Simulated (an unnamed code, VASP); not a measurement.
# Cross-check of ZrSe2 between VASP and the unnamed code

Aim: how closely do two programs agree when they are given the same cell, functional and k mesh? The cell is taken from a series of runs on this material, whose earlier steps may have relaxed, scaled, displaced or heated it; both programs get it as it stands.

Calculated with the unnamed code; plane waves, with VASP 6.6.1 beside it; PBEsol.

**1. The structure**

It takes space group P-3m1 (No. 164, trigonal). The conventional cell has a = 3.730 Å, b = 3.730 Å, c = 6.133 Å, α = 90.00°, β = 90.00°, γ = 120.00°. Nearest to Zr lie 6 Se at 2.68 Å. Nearest to Se lie 3 Zr at 2.68 Å. Farther neighbours and most contacts between anions are not listed.

**2. VASP: relaxation of cell and atoms, PBEsol**

The relaxed volume is the usual yardstick between codes: in a stiff, nearly cubic crystal its relative difference is about their pressure difference at one cell divided by the bulk modulus.

Lines of VASP's logs that name or quote its potential files are left out.

The input, INCAR:

```
SYSTEM = ZrSe2
PREC = Accurate
ENCUT = 500
EDIFF = 1E-07
NELM = 120
ISMEAR = 0
SIGMA = 0.01
LREAL = .FALSE.
ALGO = Normal
GGA = PS
NBANDS = 18
LASPH = .TRUE.
LORBIT = 11
LWAVE = .FALSE.
LCHARG = .FALSE.
ISIF = 3
IBRION = 2
NSW = 80
EDIFFG = -0.005
GGA_COMPAT = .FALSE.
NELMIN = 4
```

The input, POSCAR:

```
ZrSe2
1.0
    3.7303740000      0.0000000000      0.0000000000
   -1.8651870000      3.2305980000      0.0000000000
    0.0000000000      0.0000000000      6.1332990000
Zr Se
1 2
Direct
    0.0000000000      0.0000000000      0.0000000000
    0.6666666667      0.3333333333      0.7411971926
    0.3333333333      0.6666666667      0.2588028074
```

The input, KPOINTS:

```
Automatic mesh
0
Gamma
12 12 6
0 0 0
```

PAW data sets: Zr_sv and Se (PBE family, release 64).

Launch:

```bash
> mpirun -np 1 vasp_std
```

Numbers of over 12 decimals in the logs are rounded to 6 here.

Log:

```text
[banner, memory and clock lines left out]
running    1 mpi-ranks, on    1 nodes
 distrk:  each k-point on    1 cores,    1 groups
 distr:  one band on    1 cores,    1 groups

 POSCAR found type information on POSCAR ZrSe
 POSCAR found :  2 types and       3 ions
|                                                                             |
|               ----> ADVICE to this user running VASP <----                  |
|                                                                             |
|     You enforced a specific xc type in the INCAR file but a different       |
|     [... a line on the potential file left out ...]
|     I HOPE YOU KNOW WHAT YOU ARE DOING!                                     |
|                                                                             |

 LDA part: xc-table for (Slater+PW92), standard interpolation
 POSCAR, INCAR and KPOINTS ok, starting setup
 FFT: planning ... GRIDC
 FFT: planning ... GRID_SOFT
 FFT: planning ... GRID
 WAVECAR not read
 entering main loop
       N       E                     dE             d eps       ncg     rms          rms(c)
DAV:   1     0.161812486338E+03    0.16181E+03   -0.11512E+04  3600   0.118E+03
DAV:   2    -0.128760199110E+02   -0.17469E+03   -0.17132E+03  4674   0.277E+02
DAV:   3    -0.220889817711E+02   -0.92130E+01   -0.91732E+01  5796   0.577E+01
DAV:   4    -0.223341876107E+02   -0.24521E+00   -0.24482E+00  5116   0.778E+00
DAV:   5    -0.223387665702E+02   -0.45790E-02   -0.45771E-02  5350   0.869E-01    0.141E+01
DAV:   6    -0.209046113401E+02    0.14342E+01   -0.51455E+00  4098   0.124E+01    0.576E+00
DAV:   7    -0.208236085224E+02    0.81003E-01   -0.45740E-01  4286   0.372E+00    0.274E+00
DAV:   8    -0.208157053507E+02    0.79032E-02   -0.91375E-02  4740   0.177E+00    0.485E-01
DAV:   9    -0.208155340764E+02    0.17127E-03   -0.10400E-02  4214   0.747E-01    0.234E-01
DAV:  10    -0.208156691615E+02   -0.13509E-03   -0.89982E-04  5346   0.230E-01    0.105E-01
DAV:  11    -0.208156390618E+02    0.30100E-04   -0.35259E-05  4460   0.428E-02    0.236E-02
DAV:  12    -0.208156425750E+02   -0.35133E-05   -0.14631E-05  4414   0.250E-02    0.707E-03
DAV:  13    -0.208156426833E+02   -0.10827E-06   -0.64301E-07  4856   0.512E-03    0.297E-03
DAV:  14    -0.208156427505E+02   -0.67155E-07   -0.39699E-07  4076   0.380E-03
   1 F= -.20815643E+02 E0= -.20815643E+02  d E =-.208156E+02
 curvature:   0.00 expect dE= 0.000E+00 dE for cont linesearch  0.000E+00
 trial: gam= 0.00000 g(F)=  0.532E-04 g(S)=  0.200E-03 ort = 0.000E+00 (trialstep = 0.100E+01)
 search vector abs. value=  0.253E-03
 bond charge predicted
       N       E                     dE             d eps       ncg     rms          rms(c)
DAV:   1    -0.208168261802E+02   -0.11835E-02   -0.39020E-02  4098   0.163E+00    0.340E-01
DAV:   2    -0.208158354388E+02    0.99074E-03   -0.31382E-03  4046   0.483E-01    0.110E-01
DAV:   3    -0.208155991481E+02    0.23629E-03   -0.90100E-04  5018   0.172E-01    0.286E-02
DAV:   4    -0.208156064340E+02   -0.72858E-05   -0.83126E-05  6064   0.516E-02    0.284E-02
DAV:   5    -0.208156162501E+02   -0.98161E-05   -0.11574E-05  6564   0.187E-02    0.116E-02
DAV:   6    -0.208156183304E+02   -0.20803E-05   -0.13123E-05  6220   0.187E-02    0.222E-03
DAV:   7    -0.208156183249E+02    0.55179E-08   -0.36040E-07  4042   0.444E-03
   2 F= -.20815618E+02 E0= -.20815618E+02  d E =0.244256E-04
 trial-energy change:    0.000024  1 .order    0.000022   -0.000253    0.000296
 step:   0.4531(harm=  0.4606)  dis= 0.00051  next Energy=   -20.815700 (dE=-0.571E-04)
 bond charge predicted
       N       E                     dE             d eps       ncg     rms          rms(c)
DAV:   1    -0.208160591032E+02   -0.44077E-03   -0.11688E-02  4070   0.893E-01    0.186E-01
DAV:   2    -0.208157586006E+02    0.30050E-03   -0.92610E-04  4024   0.263E-01    0.603E-02
DAV:   3    -0.208156874160E+02    0.71185E-04   -0.27376E-04  5032   0.950E-02    0.160E-02
DAV:   4    -0.208156915607E+02   -0.41447E-05   -0.23809E-05  6074   0.276E-02    0.156E-02
DAV:   5    -0.208156968129E+02   -0.52523E-05   -0.36606E-06  6560   0.104E-02    0.609E-03
DAV:   6    -0.208156993444E+02   -0.25314E-05   -0.37466E-06  6232   0.101E-02    0.122E-03
DAV:   7    -0.208156993850E+02   -0.40604E-07   -0.97021E-08  3108   0.238E-03
   3 F= -.20815699E+02 E0= -.20815699E+02  d E =-.566345E-04
 curvature:  -0.23 expect dE=-0.998E-06 dE for cont linesearch -0.595E-08
 trial: gam= 0.00701 g(F)=  0.390E-06 g(S)=  0.394E-05 ort = 0.256E-05 (trialstep = 0.891E+00)
 search vector abs. value=  0.438E-05
 reached required accuracy - stopping structural energy minimisation
```

Hardware: 1 MPI rank of Intel Xeon Platinum 8259CL at 2.50GHz (Skylake/Cascade Lake), shared host.

OUTCAR, selected parts (step 2):

```text
ion  position               nearest neighbor table
   1  0.000  0.000  0.000-   3 2.68   2 2.68   3 2.68   2 2.68   2 2.68   3 2.68
   2  0.667  0.333  0.741-   1 2.68   1 2.68   1 2.68
   3  0.333  0.667  0.259-   1 2.68   1 2.68   1 2.68

  LATTYP: Found a hexagonal cell.
 ALAT       =     3.7303740000
 C/A-ratio  =     1.6441512299

 Subroutine GETGRP returns: Found 12 space group operations
 (whereof 12 operations were pure point group operations)

The static configuration has the point symmetry D_3d.

 Found    100 irreducible k-points:

   k-points           NKPTS =    100   k-points in BZ     NKDIM =    100   number of bands    NBANDS=     18

   dimension x,y,z NGX =    28 NGY =   28 NGZ =   48
   dimension x,y,z NGXF=    56 NGYF=   56 NGZF=   96

   ENCUT  =  500.0 eV  36.75 Ry    6.06 a.u.   6.80  6.80 11.18*2*pi/ulx,y,z

   NELECT =      24.0000    total number of electrons

 k-points in reciprocal lattice and weights: Automatic mesh
   0.00000000  0.00000000  0.00000000       0.001
   0.08333333  0.00000000  0.00000000       0.007
   0.16666667  0.00000000  0.00000000       0.007
   0.25000000  0.00000000  0.00000000       0.007
   0.33333333  0.00000000  0.00000000       0.007
   0.41666667  0.00000000  0.00000000       0.007
   0.50000000  0.00000000  0.00000000       0.003
   0.08333333  0.08333333  0.00000000       0.007
   0.16666667  0.08333333  0.00000000       0.014
[...]
0.33333333  0.25000000  0.50000000       0.014
   0.33333333  0.33333333  0.50000000       0.002

 average (electrostatic) potential at core
       1 -79.4462       2 -52.9456       3 -52.9456

 E-fermi :   4.6856

 k-point     1 :       0.0000    0.0000    0.0000
  band No.  band energies     occupation
    ...
      8       1.9635      2.00000
      9       1.9635      2.00000
     10       4.6171      2.00000
     11       4.6392      2.00000
     12       4.6392      2.00000
     13       5.6530      0.00000
     14       5.6530      0.00000
     15       5.9519      0.00000
     16       8.8298      0.00000
     17       8.8298      0.00000
    ...

 k-point     2 :       0.0833    0.0000    0.0000
  band No.  band energies     occupation
    ...
      8       1.8419      2.00000
      9       2.0006      2.00000
     10       3.9845      2.00000
     11       4.3414      2.00000
     12       4.5990      2.00000
     13       5.7055      0.00000
     14       5.9523      0.00000
     15       6.1041      0.00000
     16       8.5448      0.00000
     17       8.8199      0.00000
    ...

 k-point     3 :       0.1667    0.0000    0.0000
  band No.  band energies     occupation
    ...
      8       1.5872      2.00000
      9       2.0906      2.00000
     10       2.8466      2.00000
     11       3.8749      2.00000
     12       4.3720      2.00000
     13       5.5480      0.00000
     14       6.4031      0.00000
     15       6.4291      0.00000
     16       8.5354      0.00000
     17       8.8748      0.00000
    ...

  Total       -0.0086972     -0.0086972      0.0096921     -0.0000000      0.0000000      0.0000000
  in kB       -0.1882616     -0.1882615      0.2097983     -0.0000000      0.0000000      0.0000000
  external PRESSURE =      -0.0555750 kB  Pullay stress =       0.0000000 kB

  energy-cutoff  :      500.00
  volume of cell :       74.02
      direct lattice vectors                 reciprocal lattice vectors
     3.731816747 -0.000000000  0.000000000     0.267965998  0.154710272  0.000000000
    -1.865908373  3.231847455  0.000000000     0.000000000  0.309420545  0.000000000
     0.000000000  0.000000000  6.136983483     0.000000000  0.000000000  0.162946503

 POSITION                                       TOTAL-FORCE (eV/Angst)
 -----------------------------------------------------------------------------------
     -1.86591      3.23185      0.00000        -0.000000      0.000000     -0.000000
      1.86591      1.07728      4.54820        -0.000000     -0.000000     -0.002010
     -0.00000      2.15456      1.58878         0.000000      0.000000      0.002010
 -----------------------------------------------------------------------------------
    total drift:                                0.000000      0.000000      0.000000

  FREE ENERGIE OF THE ION-ELECTRON SYSTEM (eV)
  ---------------------------------------------------
  free  energy   TOTEN  =       -20.8156993850 eV

  energy  without entropy=      -20.8156993850  energy(sigma->0) =      -20.81569938

 reached required accuracy - stopping structural energy minimisation

 total charge
# of ion       s       p       d       tot
------------------------------------------
    1        2.173   6.008   1.496   9.677
    2        1.465   2.387   0.031   3.883
    3        1.465   2.387   0.031   3.883
--------------------------------------------------
tot          5.103  10.783   1.557  17.443

[... 3 further parts left out ...]
```

CONTCAR:

```
ZrSe2
   1.00000000000000
     3.7318167469746255   -0.0000000000000000    0.0000000000000000
    -1.8659083734873128    3.2318474547775282    0.0000000000000000
     0.0000000000000000    0.0000000000000000    6.1369834832335428
  Zr              Se
     1     2
Direct
     0.0000000000000000    1.0000000000000000    0.0000000000000000
     0.6666666667000030    0.3333333332999970    0.7411133647051327
     0.3333333332999970    0.6666666667000030    0.2588866352948673
```

The run keeps the 12 symmetry operations of its start, so it cannot find a distortion of lower symmetry.

(Part 1 of 2 ends here.)

[Lines on the potential files, build, host, timing and source positions are cut from VASP's logs without a mark.]

[Logs are printed without paths, hosts, clocks, repeated set-up lines and the standing remarks that a program may print on its own settings, such as how far it seeks lower states.]

[Hosts, paths, dates, database ids (printed as entryN), source tags and the programs' standing remarks are cut or masked in the printed files.]

[VASP runs that did not converge can be left out without a line of their own.]
